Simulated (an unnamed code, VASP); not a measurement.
## Cross-check of AlRu between VASP and the unnamed code

One calculation is typed for both programs; each brings its own data sets. How far apart do they land? The cell is taken from a series of runs on this material, whose earlier steps may have relaxed, scaled, displaced or heated it; both programs get it as it stands.

Calculated with the unnamed code; plane waves, with VASP 6.6.1 beside it; PBEsol.

### Step 1. The starting structure

The structure is trigonal, space group R-3m (No. 166). The conventional cell has a = 4.335 Å, b = 4.335 Å, c = 5.069 Å, α = 90.00°, β = 90.00°, γ = 120.00°. Nearest to Al lie 8 Ru at 2.53 to 2.64 Å. Nearest to Ru lie 8 Al at 2.53 to 2.64 Å. Farther neighbours are not listed.

### Step 2. The unnamed code: zone-centre phonons, PBEsol

The unnamed code runs on its PAW soft_1 files.

Second derivatives magnify differences that forces hide, and they need a tight electronic threshold.

The input, input.yaml:

```yaml
crystal:
  lattice:
    - [3.019118691, -0.0461679501, -0.0461679501]
    - [-0.0461679501, 3.019118691, -0.0461679501]
    - [-0.0461679501, -0.0461679501, 3.019118691]
  atoms:
    - { symbol: Al, position: [0.0, 0.0, 0.0] }
    - { symbol: Ru, position: [0.5, 0.5, 0.5] }
kpoints:
  mp_grid: { grid: [16, 16, 16] }
hamiltonian:
  xc: pbesol
  pseudopotentials: { kind: paw, paw: { folder: soft_1 }, xc_functional: pbe }
scf:
  occupations: { method: methfessel_paxton, width: 0.2 }
output:
  eigenvalues: true
phonons:
  method: dfpt
```

Run with:

```sh
dft run input.yaml --threads 4 --pin off --max-ram 10240MiB --backend cpu --events-out ev --progress --plain --runs-dir out
```

Numbers of over 12 decimals in the logs are rounded to 6 here.

Output:

```text
Engine: dft, aarch64-unknown-linux-gnu
Pseudopotentials: kind: paw
Pseudopotential: Al, paw, valence charge 3, recommended cutoff 420 eV (normal), soft_1/Al.paw
Pseudopotential: Ru, paw, valence charge 16, recommended cutoff 420 eV (normal), soft_1/Ru.paw
Functional definition: PBEsol
  exchange = pbesol_x
  correlation = pbesol_c
Crystal: 2 atoms, lattice volume = 27.500 Å³
Basis set: ecut = 420 eV, 527 PW (Γ), exchange–correlation on 48×48×48 points (8 copies of the dense FFT grid, shifted against one another)
Bands: 14, of which v1, the nominal top of the filled ones, is band 10 counted from 1 (9 counted from 0)
Symmetry: 12 space group operations
k-points: 1098 of 4096 (irreducible under 2 space group operations, time reversal used)
Non-local potential: Al, projectors of the file, l = 0: 2, l = 1: 2, l = 2: 1
Non-local potential: Ru, projectors of the file, l = 0: 3, l = 1: 2, l = 2: 2, l = 3: 1
PAW form: soft (Blöchl's): semilocal exchange-correlation on the pseudo side does not see the compensation charge
PAW frozen core: Al, regenerated for the run's functional, and the local potential with it (the file was generated under x = pbe(κ = 0.804, μ = 0.219515), c = pbe(β = 0.066725))
PAW frozen core: Ru, regenerated for the run's functional, and the local potential with it (the file was generated under x = pbe(κ = 0.804, μ = 0.219515), c = pbe(β = 0.066725))
PAW one-centre angular grid: Al, 110 points (default); XC on 64 Gauss nodes
PAW one-centre angular grid: Ru, 590 points (default); XC on 64 Gauss nodes
Initial density: superposition of atomic densities (chi_scale 0.1, normalization cell, long waves kept (reshape's long-wave potential 0.00 eV rms))
Initial wavefunctions: pseudopotential atomic-orbital guess
Functional: x = pbesol(κ = 0.804, μ = 0.123457), c = pbesol(β = 0.046)
SCF iter   1: F=—  HF=-6343.309490 eV  |F-HF|=—  |Δ(HF+E_count)|=         —  Δρ=1.15e-1  dr2=4.36e0  ethr=3.10e-3  ⟨swp⟩=4.7  Hψ=72021  notcnv=0
preconditioner: auto → none  [metal: Δε(μ)=0.001 eV  Ē_g=8.547 eV  σ=0.200 eV  W_gap=0.00  n_scr=6 (ndim 8)  ℏωp=23.5 eV  f_vac=0.000  D(μ)=1.56/eV (n_scr^D=18)  sad-step TF]
SCF iter   2: F=—  HF=-6342.653814 eV  |F-HF|=—  |Δ(HF+E_count)|=   6.56e-1  S|Δr|=    0.00e0  Δρ=6.81e-2  dr2=1.61e0  ethr=3.10e-3  ⟨swp⟩=3.0  Hψ=36373  notcnv=0  defer=66
SCF iter   3: F=—  HF=-6342.287860 eV  |F-HF|=—  |Δ(HF+E_count)|=   3.66e-1  S|Δr|=    0.00e0  Δρ=3.89e-3  dr2=4.29e-3  ethr=3.10e-3  ⟨swp⟩=2.2  Hψ=26062  notcnv=0  defer=66
SCF iter   4: F=—  HF=-6342.287195 eV  |F-HF|=—  |Δ(HF+E_count)|=   6.66e-4  S|Δr|=    0.00e0  Δρ=5.14e-4  dr2=1.64e-5  ethr=2.26e-5  ⟨swp⟩=1.6  Hψ=25876  notcnv=0  defer=66
SCF iter   5: F=—  HF=-6342.287206 eV  |F-HF|=—  |Δ(HF+E_count)|=   1.13e-5  S|Δr|=    0.00e0  Δρ=1.67e-4  dr2=4.92e-6  ethr=8.62e-8  ⟨swp⟩=2.0  Hψ=25824  notcnv=0  defer=66
SCF iter   6: F=—  HF=-6342.287204 eV  |F-HF|=—  |Δ(HF+E_count)|=   1.90e-6  S|Δr|=    0.00e0  Δρ=2.28e-5  dr2=5.48e-8  ethr=2.59e-8  ⟨swp⟩=3.0  Hψ=26338  notcnv=0  defer=66
SCF iter   7: F=—  HF=-6342.287203 eV  |F-HF|=—  |Δ(HF+E_count)|=   7.62e-7  S|Δr|=    0.00e0  Δρ=5.27e-6  dr2=6.56e-9  ethr=2.88e-10  ⟨swp⟩=2.1  Hψ=24802  notcnv=0  defer=66
SCF iter   8: F=—  HF=-6342.287203 eV  |F-HF|=—  |Δ(HF+E_count)|=   1.84e-9  S|Δr|=    0.00e0  Δρ=6.21e-7  dr2=6.46e-11  ethr=3.45e-11  ⟨swp⟩=2.7  Hψ=23519  notcnv=0  defer=66
SCF iter   9: F=-6342.287203 eV  HF=-6342.287203 eV  |F-HF|=2.73e-12  |Δ(HF+E_count)|=  2.64e-11  S|Δr|=    0.00e0  Δρ=7.19e-8  dr2=7.61e-13  ethr=1.00e-12  ⟨swp⟩=5.4  Hψ=59557  notcnv=0
SCF 1 converged in 9 iterations: F = -6342.287203 eV  dr2 = 7.61e-13
  greatest PAW one-centre occupation: 1.000 electrons in one spin orbital (limit 2), on the Ru atom at site 1 (counted from 0), in its partial waves of l = 0
DFPT response loops at Γ: preconditioner auto → Kerker (q_TF=auto, 2.565 Å⁻¹) (partly filled bands, converged f_vac=0.000); β = 1.00, the filter's whole step (`scf.mixing.beta` (0.50) is not read by the response loops under this deck's `scf.mixing.preconditioner`; to damp them name `kerker` or `kerker_dos`, under which they read `scf.mixing.beta`, and type it under 1.00, their step now; both keys bind the ground state too); Broyden in place of MSR1
SCF converged after 9 iterations
Stability not checked: this state was not tested for a lower state beside it, because cold or Methfessel-Paxton smearing, or corrected tetrahedra, fill the levels in a way that the test cannot read (fill_not_monotonic; see scf.lower_state_search)
Free energy (F): -6342.287203 eV
Harris-Foulkes:  -6342.287203 eV  (|F-HF|=2.73e-12)
Internal energy: -6342.286019 eV  (E = F + TS)
E sigma→0 (E₀):  -6342.286907 eV
Entropy (-TS):   -0.001185 eV (-0.592 meV/atom)
Fermi energy:    15.378707 eV
--- Per-component energies (eV) ---
  E_band       = -132.644499
  E_kinetic    = 486.496569
  E_local      = -1838.197133  (includes V_loc(G=0)·N_el)
  E_nonlocal   = 427.287698
  E_hartree    = 664.888174
  E_xc         = -207.559437
  E_vxc        = -245.234909  (∫ρ·V_xc dr)
  E_paw        = -3898.433113  (= ΣΔE_a)
  E_vpaw       = -292.773730  (= ΣTr[D̂ρ^β])
  E_aug_tail   = 0.000625  (compensation charges beyond the density's cutoff)
  E_ewald      = -1977.041838
  E_core_change = 0.272436  (= ΣΔE_core)
  E_smearing   = -0.001185  (= −TS)
  E_closure    = -0.000000  (closes the sum)
  Σ components = -6342.287203   (vs F -6342.287203, Δ=0.00e0)
--- Band table (eV; the first three rows and the last of 1098) ---
  k-point 0: bands = [... 6 lower, 11.9249, 15.3906, 15.6045, 15.6045, 21.2646, 21.3468, 21.3468, 26.1959]
  k-point 1: bands = [... 6 lower, 11.9503, 15.3225, 15.5161, 15.5878, 20.9390, 21.4518, 21.4883, 26.0333]
  k-point 2: bands = [... 6 lower, 12.0237, 15.1010, 15.2822, 15.5881, 20.0949, 21.8765, 21.8821, 25.5951]
  k-point 1097: bands = [... 6 lower, 10.9802, 16.9082, 16.9082, 17.7224, 19.1664, 19.1664, 20.0069, 23.5153]
--- Phonons (Γ-DFPT): 2 representative perturbations + reference, on 1098 of 4096 k-points (Σ response iterations 6) ---
  k mesh reduced under 2 symmetry operations, with k and −k counted as one. Each operation leaves every solved perturbation unchanged. A smaller set is not used because it would not reduce the number of displacements times k-points to solve
  ASR residual: 9.002e-5 → 0.000e0 eV/Å²; symmetrization residual: 3.044e-6 eV/Å²
  ASR residual per site (eV/Å²): 1.19e-5 9.00e-5
  Γ frequencies (cm⁻¹): 0.00 0.00 0.00 272.69 272.69 339.43
  non-analytic LO–TO correction: not included (Born effective charges unavailable; polar crystals: no LO–TO splitting at Γ)
```

Run time: 29 s. Hardware: 4 threads of Arm Neoverse V1, shared host; peak memory 1.3 GiB.

In the SCF lines HF is the Harris–Foulkes energy and dr2 the Hartree energy of the density residual, in eV; the loop may stop once dr2 is under the threshold and the program's other checks hold. Hψ counts applications of the Hamiltonian.

### Step 3. VASP: zone-centre phonons, PBEsol

The same cell, functional, mesh and smearing now go to VASP, with its own data sets.

Lines of VASP's logs that name or quote its potential files are left out.

The input, INCAR:

```
SYSTEM = AlRu
PREC = Accurate
ENCUT = 500
EDIFF = 1E-08
NELM = 120
ISMEAR = 1
SIGMA = 0.2
LREAL = .FALSE.
ALGO = Normal
GGA = PS
NBANDS = 14
LASPH = .TRUE.
LORBIT = 11
LWAVE = .FALSE.
LCHARG = .FALSE.
ISIF = 2
IBRION = 8
GGA_COMPAT = .FALSE.
KPAR = 2
```

The input, POSCAR:

```
AlRu
1.0
    3.0191186910     -0.0461679501     -0.0461679501
   -0.0461679501      3.0191186910     -0.0461679501
   -0.0461679501     -0.0461679501      3.0191186910
Al Ru
1 1
Direct
    0.0000000000      0.0000000000      0.0000000000
    0.5000000000      0.5000000000      0.5000000000
```

The input, KPOINTS:

```
Automatic mesh
0
Gamma
16 16 16
0 0 0
```

Potentials, in the order of the species: Al and Ru_pv (PBE family, release 64).

Run with:

```sh
mpirun -np 2 vasp_std
```

Output:

```text
[banner, memory and clock lines left out]
running    2 mpi-ranks, on    1 nodes
 distrk:  each k-point on    1 cores,    2 groups
 distr:  one band on    1 cores,    1 groups

 POSCAR found type information on POSCAR AlRu
 POSCAR found :  2 types and       2 ions
|                                                                             |
|               ----> ADVICE to this user running VASP <----                  |
|                                                                             |
|     You enforced a specific xc type in the INCAR file but a different       |
|     [... a line on the potential file left out ...]
|     I HOPE YOU KNOW WHAT YOU ARE DOING!                                     |
|                                                                             |

 LDA part: xc-table for (Slater+PW92), standard interpolation
 POSCAR, INCAR and KPOINTS ok, starting setup
 FFT: planning ... GRIDC
 FFT: planning ... GRID_SOFT
 FFT: planning ... GRID
 WAVECAR not read
 entering main loop
       N       E                     dE             d eps       ncg     rms          rms(c)
DAV:   1     0.110916107419E+03    0.11092E+03   -0.91945E+03 11996   0.109E+03
DAV:   2    -0.143701550693E+02   -0.12529E+03   -0.11977E+03 13020   0.312E+02
DAV:   3    -0.162230712987E+02   -0.18529E+01   -0.18399E+01 14274   0.402E+01
DAV:   4    -0.162381911276E+02   -0.15120E-01   -0.15117E-01 14780   0.369E+00
DAV:   5    -0.162384421544E+02   -0.25103E-03   -0.25101E-03 15008   0.411E-01    0.125E+01
DAV:   6    -0.155701305370E+02    0.66831E+00   -0.31405E+00 11934   0.201E+01    0.242E+00
DAV:   7    -0.154762544055E+02    0.93876E-01   -0.27433E-01 12318   0.617E+00    0.197E+00
DAV:   8    -0.154567428542E+02    0.19512E-01   -0.23979E-02 14802   0.128E+00    0.211E-01
DAV:   9    -0.154564679655E+02    0.27489E-03   -0.76250E-04 14618   0.190E-01    0.135E-01
DAV:  10    -0.154564530675E+02    0.14898E-04   -0.46939E-05 14932   0.807E-02    0.123E-02
DAV:  11    -0.154564511163E+02    0.19512E-05   -0.57638E-06 14982   0.290E-02    0.809E-03
DAV:  12    -0.154564508446E+02    0.27165E-06   -0.27856E-07 14696   0.571E-03    0.134E-03
DAV:  13    -0.154564507280E+02    0.11662E-06   -0.96702E-09 11574   0.111E-03    0.182E-04
DAV:  14    -0.154564507108E+02    0.17207E-07   -0.89477E-10 10644   0.301E-04    0.434E-05
DAV:  15    -0.154564507109E+02   -0.62983E-10   -0.14889E-10  9336   0.107E-04
   1 F= -.15456451E+02 E0= -.15456053E+02  d E =-.119180E-02
 Linear response reoptimize wavefunctions to high precision
DAV:   1    -0.154564507108E+02    0.10118E-09   -0.42787E-11 10806   0.502E-05
DAV:   2    -0.154564507108E+02   -0.13642E-10   -0.14332E-11  8922   0.240E-05
 Linear response DOF=           2
 Linear response progress:
  Degree of freedom:   1/  2
       N       E                     dE             d eps       ncg     rms          rms(c)
RMM:   1    -0.649472318705E-02   -0.64947E-02    0.37148E-03 58695   0.106E+00
RMM:   2    -0.602232553192E-02    0.47240E-03   -0.41842E-04 46528   0.145E-01    0.592E-02
RMM:   3    -0.597727503895E-02    0.45050E-04   -0.15677E-04 45149   0.764E-02    0.284E-02
RMM:   4    -0.604324209055E-02   -0.65967E-04   -0.78381E-05 48393   0.512E-02    0.722E-03
RMM:   5    -0.604664396990E-02   -0.34019E-05   -0.26340E-06 46907   0.149E-02    0.184E-03
RMM:   6    -0.604919770732E-02   -0.25537E-05   -0.21130E-07 53015   0.393E-03    0.914E-04
RMM:   7    -0.604798328991E-02    0.12144E-05   -0.23979E-08 50449   0.115E-03    0.138E-04
RMM:   8    -0.604826410651E-02   -0.28082E-06   -0.38539E-09 53816   0.331E-04    0.872E-05
RMM:   9    -0.604837484267E-02   -0.11074E-06   -0.15850E-09 55680   0.108E-04    0.451E-05
RMM:  10    -0.604839371660E-02   -0.18874E-07   -0.16016E-09 56867   0.384E-05    0.410E-06
RMM:  11    -0.604840147059E-02   -0.77540E-08   -0.11542E-09 55267   0.236E-05    0.244E-06
 first order change of Fermi-energy  -0.19972E-03
 force on displaced ion       1 direction 1 :  -6.959  -1.080  -1.080
 Linear response progress:
  Degree of freedom:   2/  2
       N       E                     dE             d eps       ncg     rms          rms(c)
RMM:   1    -0.543486620545E+00   -0.54349E+00    0.37680E+00 31577   0.646E+01
RMM:   2    -0.652574538723E+00   -0.10909E+00   -0.12304E-01 45535   0.313E+00    0.159E-01
RMM:   3    -0.652717094169E+00   -0.14256E-03   -0.20390E-03 54871   0.356E-01    0.905E-02
RMM:   4    -0.652061779866E+00    0.65531E-03   -0.25174E-04 55696   0.150E-01    0.216E-02
RMM:   5    -0.651989241487E+00    0.72538E-04   -0.22962E-05 59454   0.393E-02    0.103E-02
RMM:   6    -0.651923918896E+00    0.65323E-04   -0.27669E-06 60547   0.126E-02    0.109E-03
RMM:   7    -0.651923780188E+00    0.13871E-06   -0.47064E-07 62200   0.287E-03    0.444E-04
RMM:   8    -0.651923459573E+00    0.32062E-06   -0.38483E-07 62722   0.114E-03    0.144E-04
RMM:   9    -0.651924329247E+00   -0.86967E-06   -0.38733E-07 64656   0.551E-04    0.889E-05
RMM:  10    -0.651925558913E+00   -0.12297E-05   -0.21322E-07 63242   0.354E-04    0.118E-05
RMM:  11    -0.651925566587E+00   -0.76745E-08   -0.15394E-07 69657   0.220E-04    0.639E-06
RMM:  12    -0.651925518715E+00    0.47872E-07   -0.86853E-08 63869   0.165E-04    0.331E-06
RMM:  13    -0.651925494696E+00    0.24019E-07   -0.69815E-08 64277   0.132E-04    0.184E-06
RMM:  14    -0.651925500706E+00   -0.60107E-08   -0.48136E-08 64801   0.112E-04    0.114E-06
 first order change of Fermi-energy  -0.49110E-03
 force on displaced ion       2 direction 1 :  -6.963  -1.080  -1.080
 Linear response finished
```

Hardware: 2 MPI ranks of Intel Xeon 6975P-C (Granite Rapids), shared host.

Parts of OUTCAR (step 3):

```text
ion  position               nearest neighbor table
   1  0.000  0.000  0.000-   2 2.53   2 2.53   2 2.64   2 2.64   2 2.64   2 2.64   2 2.64   2 2.64

  LATTYP: Found a trigonal (rhomboedric) cell.
 ALAT       =     3.0198246025
 COS(alpha) =    -0.0303356979

 Subroutine GETGRP returns: Found 12 space group operations
 (whereof 12 operations were pure point group operations)

The static configuration has the point symmetry D_3d.

 Found    417 irreducible k-points:

   k-points           NKPTS =    417   k-points in BZ     NKDIM =    417   number of bands    NBANDS=     14

   dimension x,y,z NGX =    24 NGY =   24 NGZ =   24
   dimension x,y,z NGXF=    48 NGYF=   48 NGZF=   48

   ENCUT  =  500.0 eV  36.75 Ry    6.06 a.u.   5.51  5.51  5.51*2*pi/ulx,y,z

   NELECT =      17.0000    total number of electrons

 k-points in reciprocal lattice and weights: Automatic mesh
   0.00000000  0.00000000  0.00000000       0.000
   0.06250000 -0.00000000  0.00000000       0.001
   0.12500000 -0.00000000  0.00000000       0.001
   0.18750000  0.00000000  0.00000000       0.001
   0.25000000 -0.00000000  0.00000000       0.001
   0.31250000 -0.00000000  0.00000000       0.001
   0.37500000  0.00000000  0.00000000       0.001
   0.43750000  0.00000000  0.00000000       0.001
   0.50000000 -0.00000000  0.00000000       0.001
[...]
-0.43750000  0.50000000  0.43750000       0.001
   0.50000000  0.50000000  0.50000000       0.000

 average (electrostatic) potential at core
       1 -68.7371       2 -68.3993

  Total       -1.3712092     -1.3712092     -1.3712092      0.6939992      0.6939992      0.6939992
  in kB      -79.8880125    -79.8880125    -79.8880125     40.4330827     40.4330827     40.4330827
  external PRESSURE =     -79.8880125 kB  Pullay stress =       0.0000000 kB

  energy-cutoff  :      500.00
  volume of cell :       27.50
      direct lattice vectors                 reciprocal lattice vectors
     3.019118691 -0.046167950 -0.046167950     0.331379874  0.005146109  0.005146109
    -0.046167950  3.019118691 -0.046167950     0.005146109  0.331379874  0.005146109
    -0.046167950 -0.046167950  3.019118691     0.005146109  0.005146109  0.331379874

 POSITION                                       TOTAL-FORCE (eV/Angst)
 -----------------------------------------------------------------------------------
      0.00000      0.00000      0.00000        -0.000000      0.000000      0.000000
      1.46339      1.46339      1.46339         0.000000     -0.000000     -0.000000
 -----------------------------------------------------------------------------------
    total drift:                                0.000000     -0.000000     -0.000000

 Eigenvectors and eigenvalues of the dynamical matrix
 ----------------------------------------------------

   1 f  =   10.230257 THz    64.278600 2PiTHz  341.244639 cm-1    42.308924 meV
             X         Y         Z           dx          dy          dz
      0.000000  0.000000  0.000000     0.512911    0.512911    0.512911
      1.463391  1.463391  1.463391    -0.265058   -0.265058   -0.265058

   2 f  =    8.214648 THz    51.614156 2PiTHz  274.011167 cm-1    33.973040 meV
             X         Y         Z           dx          dy          dz
      0.000000  0.000000  0.000000    -0.590891   -0.068860    0.659751
      1.463391  1.463391  1.463391     0.305418    0.035592   -0.341010

   3 f  =    8.214648 THz    51.614156 2PiTHz  274.011167 cm-1    33.973040 meV
             X         Y         Z           dx          dy          dz
      0.000000  0.000000  0.000000    -0.420664    0.722059   -0.301395
      1.463391  1.463391  1.463391     0.217431   -0.373215    0.155784

   4 f/i=    0.000789 THz     0.004957 2PiTHz    0.026314 cm-1     0.003263 meV
             X         Y         Z           dx          dy          dz
      0.000000  0.000000  0.000000    -0.265058   -0.265058   -0.265058
      1.463391  1.463391  1.463391    -0.512911   -0.512911   -0.512911

   5 f/i=    0.001303 THz     0.008188 2PiTHz    0.043470 cm-1     0.005390 meV
             X         Y         Z           dx          dy          dz
      0.000000  0.000000  0.000000    -0.059239    0.350221   -0.290982
      1.463391  1.463391  1.463391    -0.114609    0.677572   -0.562962

   6 f/i=    0.001303 THz     0.008188 2PiTHz    0.043470 cm-1     0.005390 meV
             X         Y         Z           dx          dy          dz
      0.000000  0.000000  0.000000    -0.370199    0.133797    0.236402
      1.463391  1.463391  1.463391    -0.716223    0.258857    0.457366

 ELASTIC MODULI CONTR FROM IONIC RELAXATION (kBar)
 Direction    XX          YY          ZZ          XY          YZ          ZX
 --------------------------------------------------------------------------------
 XX           0.0000      0.0000      0.0000      0.0000      0.0000      0.0000
 YY           0.0000      0.0000      0.0000      0.0000      0.0000      0.0000
 ZZ           0.0000      0.0000      0.0000      0.0000      0.0000      0.0000
 XY           0.0000      0.0000      0.0000      0.0000      0.0000      0.0000
 YZ           0.0000      0.0000      0.0000      0.0000      0.0000      0.0000
 ZX           0.0000      0.0000      0.0000      0.0000      0.0000      0.0000
 --------------------------------------------------------------------------------
```

### Step 4. Side by side

Known differences besides the potentials themselves: the data sets hold 19 valence electrons in the unnamed code (on its PAW soft_1 files) and 17 in VASP; the cutoff is 420 eV in the unnamed code and 500 eV in VASP; the unnamed code makes its cores anew for this functional, VASP keeps those of its PBE data sets. Total energies have different zeros and are not compared.

Compared:

```
                  quantity  unnamed  VASP  difference
optical mode 1 to 2 (cm⁻¹)   272.7  274.0     -0.48 %
     optical mode 3 (cm⁻¹)   339.4  341.2     -0.53 %
```

Modes are paired by rising frequency, not by their patterns, so a pair may set unlike modes beside each other; they are those without the splitting of longitudinal modes.

### Step 5. Results

```json
{"r.m.s. difference of the optical zone-centre modes, each program's sorted by frequency (zone-centre phonons, PBEsol)": "1.5 cm⁻¹", "difference in optical mode 3 (zone-centre phonons, PBEsol)": "-0.5 %"}
```

What this shows: The r.m.s. difference of the optical zone-centre modes, each program's sorted by frequency is 1.5 cm⁻¹ (zone-centre phonons, PBEsol). The data sets hold unlike numbers of valence electrons (19 in the unnamed code and 17 in VASP), so part of the differences may come from the potentials. Among the rows given in per cent, the largest difference of the zone-centre phonons, PBEsol pair is in optical mode 3, -0.5 %. Such differences can come from data sets, numerical settings and the points named under the comparisons, not from the functional's error against experiment.

[Lines on the potential files, build, host, timing and source positions are cut from VASP's logs without a mark.]

[Logs are printed without paths, hosts, clocks, repeated set-up lines and the standing remarks that a program may print on its own settings, such as how far it seeks lower states.]

[Hosts, paths, dates, database ids (printed as entryN), source tags and the programs' standing remarks are cut or masked in the printed files.]

[VASP runs that did not converge can be left out without a line of their own.]
